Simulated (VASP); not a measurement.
# Sc2MnSe4 with PBEsol + U: from relaxation to properties, part 7 of 10

How well does PBEsol + U reproduce what experiment finds for Sc2MnSe4? The cell is relaxed first, and properties follow on it. The start is a computed cell from the Materials Project.

VASP 6.6.1; PBEsol, DFT+U (Mn d 4 eV), spin-polarised from a ferromagnetic start; plane waves and PAW (Sc_sv, Mn_pv, Se).

Still holding for the runs below: The magnetic state follows from one typed start and may not be the lowest. Experiment finds antiferromagnetic order in this phase (below 2.04 K, arxiv:2204.00677), so this ferromagnetic run describes another state. Spin-orbit coupling is off here; it would split degenerate levels.

So far, gap on the k-mesh (eV): 0.483 in steps 2, 3, 4 and 6.

## 7. Optical spectrum (PBEsol + U)

LOPTICS sums transitions from filled to empty bands. NBANDS is raised for it.

INCAR

```
SYSTEM = Sc2MnSe4
PREC = Accurate
ENCUT = 400
EDIFF = 1E-06
NELM = 100
ISMEAR = 0
SIGMA = 0.05
LREAL = .FALSE.
ALGO = Normal
GGA = PS
NBANDS = 171
ISPIN = 2
MAGMOM = 0.052 0.052 0.052 0.052 4.525 4.525 -0.002 -0.002 -0.002 -0.002 -0.002 -0.002 -0.002 -0.002
LDAU = .TRUE.
LDAUTYPE = 2
LDAUL = -1 2 -1
LDAUU = 0 4 0
LDAUJ = 0 0 0
LDAUPRINT = 1
LASPH = .TRUE.
LMAXMIX = 4
LORBIT = 11
LWAVE = .FALSE.
LCHARG = .FALSE.
KPAR = 8
LOPTICS = .TRUE.
NEDOS = 1500
CSHIFT = 0.1
```

POSCAR

```
Sc2MnSe4
1.0
    0.0000000000      5.5341542878      5.5341542878
    5.5341542878      0.0000000000      5.5341542878
    5.5341542878      5.5341542878      0.0000000000
Sc Mn Se
4 2 8
Direct
    0.1250000000      0.1250000000      0.1250000000
    0.6250000000      0.1250000000      0.1250000000
    0.1250000000      0.6250000000      0.1250000000
    0.1250000000      0.1250000000      0.6250000000
    0.5000000000      0.5000000000      0.5000000000
    0.7500000000      0.7500000000      0.7500000000
    0.3676324758      0.8971025627      0.3676324758
    0.8823675242      0.8823675242      0.3528974373
    0.3528974373      0.8823675242      0.8823675242
    0.8823675242      0.8823675242      0.8823675242
    0.8971025627      0.3676324758      0.3676324758
    0.3676324758      0.3676324758      0.3676324758
    0.3676324758      0.3676324758      0.8971025627
    0.8823675242      0.3528974373      0.8823675242
```

KPOINTS

```
Automatic mesh
0
Gamma
5 5 5
0 0 0
```

Potentials, in the order of the species: Sc_sv, Mn_pv and Se (PBE family, release 64).

Command:

```sh
$ mpirun -np 8 vasp_std
```

Log:

```text
[... set-up lines as in an earlier step ...]
 entering main loop
       N       E                     dE             d eps       ncg     rms          rms(c)
DAV:   1     0.125091555845E+04    0.12509E+04   -0.38448E+04  7024   0.546E+02
DAV:   2     0.168911413294E+02   -0.12340E+04   -0.11266E+04  6944   0.210E+02
DAV:   3    -0.955151085045E+02   -0.11241E+03   -0.10671E+03  8046   0.737E+01
DAV:   4    -0.100321586490E+03   -0.48065E+01   -0.47581E+01  9976   0.166E+01
DAV:   5    -0.100443431429E+03   -0.12184E+00   -0.12180E+00  9832   0.258E+00    0.216E+01
DAV:   6    -0.918618715189E+02    0.85816E+01   -0.70779E+00 10280   0.177E+01    0.178E+01
DAV:   7    -0.921274263981E+02   -0.26555E+00   -0.26760E+00  9848   0.436E+00    0.106E+01
DAV:   8    -0.922615236299E+02   -0.13410E+00   -0.24775E-01  8952   0.129E+00    0.461E+00
DAV:   9    -0.922172638009E+02    0.44260E-01   -0.40808E-02  8056   0.654E-01    0.116E+00
DAV:  10    -0.922218635213E+02   -0.45997E-02   -0.15092E-02  9608   0.332E-01    0.334E-01
DAV:  11    -0.922223388466E+02   -0.47533E-03   -0.15962E-03  8976   0.132E-01    0.210E-01
DAV:  12    -0.922227336313E+02   -0.39478E-03   -0.52184E-04  7776   0.534E-02    0.113E-01
DAV:  13    -0.922229404183E+02   -0.20679E-03   -0.12483E-04  8056   0.269E-02    0.354E-02
DAV:  14    -0.922229795732E+02   -0.39155E-04   -0.15657E-05  8304   0.136E-02    0.190E-02
DAV:  15    -0.922229918730E+02   -0.12300E-04   -0.44541E-06  7504   0.516E-03    0.758E-03
DAV:  16    -0.922229940979E+02   -0.22249E-05   -0.10522E-06  7168   0.215E-03    0.303E-03
DAV:  17    -0.922229947482E+02   -0.65028E-06   -0.31854E-07  6256   0.139E-03
   1 F= -.92222995E+02 E0= -.92222995E+02  d E =-.162895E-10  mag=    10.0000
 optical routines
 imaginary and real dielectric function
 recalculating local potential from charge density
 direction            1
 direction            2
 direction            3
```

It took 2.8 min on 8 MPI ranks of Intel Xeon 6975P-C (Granite Rapids), shared host; peak memory 9.3 GiB; 22 min of CPU time.

Parts of OUTCAR (step 7):

```text
   k-points           NKPTS =     10   k-points in BZ     NKDIM =     10   number of bands    NBANDS=    171

   NELECT =     118.0000    total number of electrons

atom =   5  type =  2  l = 2

 onsite density matrix

spin component  1

  0.9351  0.0000  0.0000  0.0000  0.0000
  0.0000  0.9351  0.0000 -0.0000 -0.0000
  0.0000  0.0000  0.9323  0.0000  0.0000
  0.0000 -0.0000  0.0000  0.9351  0.0000
  0.0000 -0.0000  0.0000  0.0000  0.9323

spin component  2

  0.0598  0.0000 -0.0000 -0.0000 -0.0000
  0.0000  0.0598 -0.0000  0.0000 -0.0000
 -0.0000 -0.0000  0.0204 -0.0000 -0.0000
 -0.0000  0.0000 -0.0000  0.0598  0.0000
 -0.0000 -0.0000 -0.0000  0.0000  0.0204

 occupancies and eigenvectors

  o =  0.0204  v =  0.0000  0.0000  0.0000  0.0000  0.0000  0.0000  0.0000 -0.9998 -0.0000 -0.0224      0.0000  0.0000  0.0000  0.0000  0.0000  0.0000  0.0000  0.0000  0.0000  0.0000
  o =  0.0204  v =  0.0000  0.0000  0.0000  0.0000  0.0000  0.0000 -0.0000 -0.0224 -0.0000  0.9998      0.0000  0.0000  0.0000  0.0000  0.0000  0.0000  0.0000  0.0000  0.0000  0.0000
  o =  0.0598  v =  0.0000  0.0000  0.0000  0.0000  0.0000  1.0000  0.0000  0.0000  0.0000  0.0000      0.0000  0.0000  0.0000  0.0000  0.0000  0.0000  0.0000  0.0000  0.0000  0.0000
  o =  0.0598  v =  0.0000  0.0000  0.0000  0.0000  0.0000  0.0000  0.0299  0.0000 -0.9996 -0.0000      0.0000  0.0000  0.0000  0.0000  0.0000  0.0000  0.0000  0.0000  0.0000  0.0000
  o =  0.0598  v =  0.0000  0.0000  0.0000  0.0000  0.0000  0.0000 -0.9996 -0.0000 -0.0299 -0.0000      0.0000  0.0000  0.0000  0.0000  0.0000  0.0000  0.0000  0.0000  0.0000  0.0000
  o =  0.9323  v =  0.0000 -0.0000 -0.4604 -0.0000  0.8877  0.0000  0.0000  0.0000  0.0000  0.0000      0.0000  0.0000  0.0000  0.0000  0.0000  0.0000  0.0000  0.0000  0.0000  0.0000
  o =  0.9323  v =  0.0000  0.0000  0.8877  0.0000  0.4604  0.0000  0.0000  0.0000  0.0000  0.0000      0.0000  0.0000  0.0000  0.0000  0.0000  0.0000  0.0000  0.0000  0.0000  0.0000
  o =  0.9351  v =  0.0000 -0.2570 -0.0000  0.9664 -0.0000  0.0000  0.0000  0.0000  0.0000  0.0000      0.0000  0.0000  0.0000  0.0000  0.0000  0.0000  0.0000  0.0000  0.0000  0.0000
  o =  0.9351  v =  0.0000 -0.9664  0.0000 -0.2570 -0.0000  0.0000  0.0000  0.0000  0.0000  0.0000      0.0000  0.0000  0.0000  0.0000  0.0000  0.0000  0.0000  0.0000  0.0000  0.0000
  o =  0.9351  v =  1.0000  0.0000  0.0000  0.0000  0.0000  0.0000  0.0000  0.0000  0.0000  0.0000      0.0000  0.0000  0.0000  0.0000  0.0000  0.0000  0.0000  0.0000  0.0000  0.0000

atom =   6  type =  2  l = 2

 onsite density matrix

spin component  1

  0.9351  0.0000  0.0000  0.0000  0.0000
  0.0000  0.9351  0.0000  0.0000  0.0000
  0.0000  0.0000  0.9323  0.0000 -0.0000
  0.0000  0.0000  0.0000  0.9351  0.0000
  0.0000  0.0000 -0.0000  0.0000  0.9323

spin component  2

  0.0598 -0.0000 -0.0000 -0.0000 -0.0000
 -0.0000  0.0598 -0.0000  0.0000 -0.0000
 -0.0000 -0.0000  0.0204 -0.0000  0.0000
 -0.0000  0.0000 -0.0000  0.0598  0.0000
 -0.0000 -0.0000  0.0000  0.0000  0.0204

 occupancies and eigenvectors

  o =  0.0204  v =  0.0000  0.0000  0.0000  0.0000  0.0000  0.0000 -0.0000 -0.5017 -0.0000  0.8650      0.0000  0.0000  0.0000  0.0000  0.0000  0.0000  0.0000  0.0000  0.0000  0.0000
  o =  0.0204  v =  0.0000  0.0000  0.0000  0.0000  0.0000  0.0000 -0.0000  0.8650  0.0000  0.5017      0.0000  0.0000  0.0000  0.0000  0.0000  0.0000  0.0000  0.0000  0.0000  0.0000
  o =  0.0598  v =  0.0000  0.0000  0.0000  0.0000  0.0000  1.0000  0.0000  0.0000  0.0000  0.0000      0.0000  0.0000  0.0000  0.0000  0.0000  0.0000  0.0000  0.0000  0.0000  0.0000
  o =  0.0598  v =  0.0000  0.0000  0.0000  0.0000  0.0000  0.0000  0.0160 -0.0000  0.9999 -0.0000      0.0000  0.0000  0.0000  0.0000  0.0000  0.0000  0.0000  0.0000  0.0000  0.0000
  o =  0.0598  v =  0.0000  0.0000  0.0000  0.0000  0.0000  0.0000 -0.9999 -0.0000  0.0160 -0.0000      0.0000  0.0000  0.0000  0.0000  0.0000  0.0000  0.0000  0.0000  0.0000  0.0000
  o =  0.9323  v =  0.0000  0.0000  0.9859 -0.0000 -0.1676  0.0000  0.0000  0.0000  0.0000  0.0000      0.0000  0.0000  0.0000  0.0000  0.0000  0.0000  0.0000  0.0000  0.0000  0.0000
  o =  0.9323  v =  0.0000 -0.0000 -0.1676 -0.0000 -0.9859  0.0000  0.0000  0.0000  0.0000  0.0000      0.0000  0.0000  0.0000  0.0000  0.0000  0.0000  0.0000  0.0000  0.0000  0.0000
  o =  0.9351  v =  1.0000  0.0000  0.0000  0.0000  0.0000  0.0000  0.0000  0.0000  0.0000  0.0000      0.0000  0.0000  0.0000  0.0000  0.0000  0.0000  0.0000  0.0000  0.0000  0.0000
  o =  0.9351  v =  0.0000 -0.3897  0.0000 -0.9209  0.0000  0.0000  0.0000  0.0000  0.0000  0.0000      0.0000  0.0000  0.0000  0.0000  0.0000  0.0000  0.0000  0.0000  0.0000  0.0000
  o =  0.9351  v =  0.0000 -0.9209  0.0000  0.3897 -0.0000  0.0000  0.0000  0.0000  0.0000  0.0000      0.0000  0.0000  0.0000  0.0000  0.0000  0.0000  0.0000  0.0000  0.0000  0.0000

 E-fermi :   3.3380

 k-point     2 :       0.2000    0.0000    0.0000
  band No.  band energies     occupation
    ...
     60       1.7561      1.00000
     61       1.8839      1.00000
     62       2.3627      1.00000
     63       2.9923      1.00000
     64       2.9923      1.00000
     65       3.9635      0.00000
     66       4.3203      0.00000
     67       4.3203      0.00000
     68       4.9948      0.00000
     69       4.9948      0.00000
    ...

 k-point     3 :       0.4000    0.0000    0.0000
  band No.  band energies     occupation
    ...
     60       2.0385      1.00000
     61       2.0385      1.00000
     62       2.0484      1.00000
     63       2.7061      1.00000
     64       2.7061      1.00000
     65       4.4824      0.00000
     66       4.6008      0.00000
     67       4.6008      0.00000
     68       4.9391      0.00000
     69       5.1839      0.00000
    ...

  Total       -0.0328587     -0.0328587     -0.0328587      0.0000000     -0.0000000     -0.0000000
  in kB       -0.1553020     -0.1553020     -0.1553020      0.0000000     -0.0000000     -0.0000000
  external PRESSURE =      -0.1553020 kB  Pullay stress =       0.0000000 kB

 POSITION                                       TOTAL-FORCE (eV/Angst)
 -----------------------------------------------------------------------------------
      1.38354      1.38354      1.38354        -0.000000     -0.000000     -0.000000
      1.38354      4.15062      4.15062        -0.000000     -0.000000     -0.000000
      4.15062      1.38354      4.15062        -0.000000     -0.000000     -0.000000
      4.15062      4.15062      1.38354        -0.000000     -0.000000     -0.000000
      5.53415      5.53415      5.53415        -0.000000     -0.000000     -0.000000
      8.30123      8.30123      8.30123        -0.000000     -0.000000     -0.000000
      6.99924      4.06907      6.99924        -0.002258      0.002258     -0.002258
      6.83615      6.83615      9.76632         0.002258      0.002258     -0.002258
      9.76632      6.83615      6.83615        -0.002258      0.002258      0.002258
      9.76632      9.76632      9.76632        -0.002258     -0.002258     -0.002258
      4.06907      6.99924      6.99924         0.002258     -0.002258     -0.002258
      4.06907      4.06907      4.06907         0.002258      0.002258      0.002258
      6.99924      6.99924      4.06907        -0.002258     -0.002258      0.002258
      6.83615      9.76632      6.83615         0.002258     -0.002258      0.002258
 -----------------------------------------------------------------------------------
    total drift:                                0.000000      0.000000      0.000000

  FREE ENERGIE OF THE ION-ELECTRON SYSTEM (eV)
  ---------------------------------------------------
  free  energy   TOTEN  =       -92.2229947482 eV

  energy  without entropy=      -92.2229947482  energy(sigma->0) =      -92.22299475

 plasma frequency squared (from intraband transitions) (eV^2)
  --------------------------------------------------------------------------------------
       0.000      -0.000       0.000
       0.000       0.000       0.000
      -0.000       0.000       0.000

[... 12 parts as in an earlier step ...]

[... 10 further parts left out ...]
```

With so small a gap the low-energy part of the spectrum hangs on the few k-points near the gap and is not converged. These are independent-particle spectra without excitons or local fields, and fine structure depends on the mesh and on CSHIFT.

Numbers from this step:

- bands: 171
- Fermi energy: 3.338 eV
- pressure: -0.01553 GPa

Imaginary dielectric function, xx against photon energy; read off at these points:

photon energy (eV), imaginary dielectric function, xx and a bar:
```
      0.0       0.00 
      1.0       0.58 ##
      2.0       4.61 ###############
      2.5       9.45 ##############################
      3.0       6.86 ######################
      4.0       9.07 #############################
      4.8       9.36 ##############################
      5.0       9.11 #############################
      6.0       6.20 ####################
      7.0       4.09 #############
      8.0       4.23 #############
      9.0       3.52 ###########
     10.0       3.70 ############
     11.0       2.35 #######
     12.0       1.79 ######
     13.0       1.15 ####
     14.0       0.93 ###
     15.0       0.70 ##
     16.0       0.54 ##
     17.0       0.40 #
     18.0       0.35 #
     19.0       0.31 #
     20.0       0.28 #
     21.0       0.19 #
     22.0       0.15 
     23.0       0.12 
     24.0       0.08
```

Real dielectric function, xx against photon energy:

photon energy (eV), real dielectric function, xx and a bar from the least value:
```
      0.0        9.5 #####################
      0.5        9.5 #####################
      1.0       10.0 ######################
      1.5       11.5 #########################
      2.0       14.1 ##############################
      2.5        9.4 #####################
      3.0        6.1 ###############
      3.5        7.4 #################
      4.0        5.6 ##############
      4.5        3.9 ##########
      5.0        2.2 #######
      5.5       -0.2 ###
      6.0       -0.5 ##
      6.5       -0.8 #
      7.0        0.4 ####
      7.5        0.4 ####
      8.0        0.1 ###
      8.5       -0.2 ###
      9.0       -0.2 ##
      9.5       -0.5 ##
     10.0       -0.8 #
     10.5       -1.5 
     11.0       -1.2 #
     11.5       -1.1 #
     12.0       -1.2 #
     12.5       -1.1 #
     13.0       -0.9 #
     13.5       -0.7 ##
     14.0       -0.6 ##
     14.5       -0.5 ##
     15.0       -0.5 ##
     15.5       -0.3 ##
     16.0       -0.2 ###
     16.5       -0.1 ###
     17.0        0.0 ###
     17.5        0.1 ###
     18.0        0.1 ###
     18.5        0.1 ###
     19.0        0.2 ###
     19.5        0.2 ###
     20.0        0.2 ###
     20.5        0.3 ###
     21.0        0.3 ###
     21.5        0.4 ####
     22.0        0.4 ####
     22.5        0.5 ####
     23.0        0.5 ####
     23.5        0.5 ####
     24.0        0.6 ####
     24.5        0.6 ####
```

[end of part 7 of 10]

[Lines on the potential files, build, host, timing and source positions are cut from VASP's logs without a mark.]

[Logs are printed without paths, hosts, clocks, repeated set-up lines and the standing remarks that a program may print on its own settings, such as how far it seeks lower states.]

[Hosts, paths, dates, database ids (printed as entryN), source tags and the programs' standing remarks are cut or masked in the printed files.]

[A measured line is paired with the nearest computed mode of its activity, which favours agreement.]

[In band tables of VASP the shares of atoms and orbitals are scaled to a sum of 1 inside the atoms' spheres.]
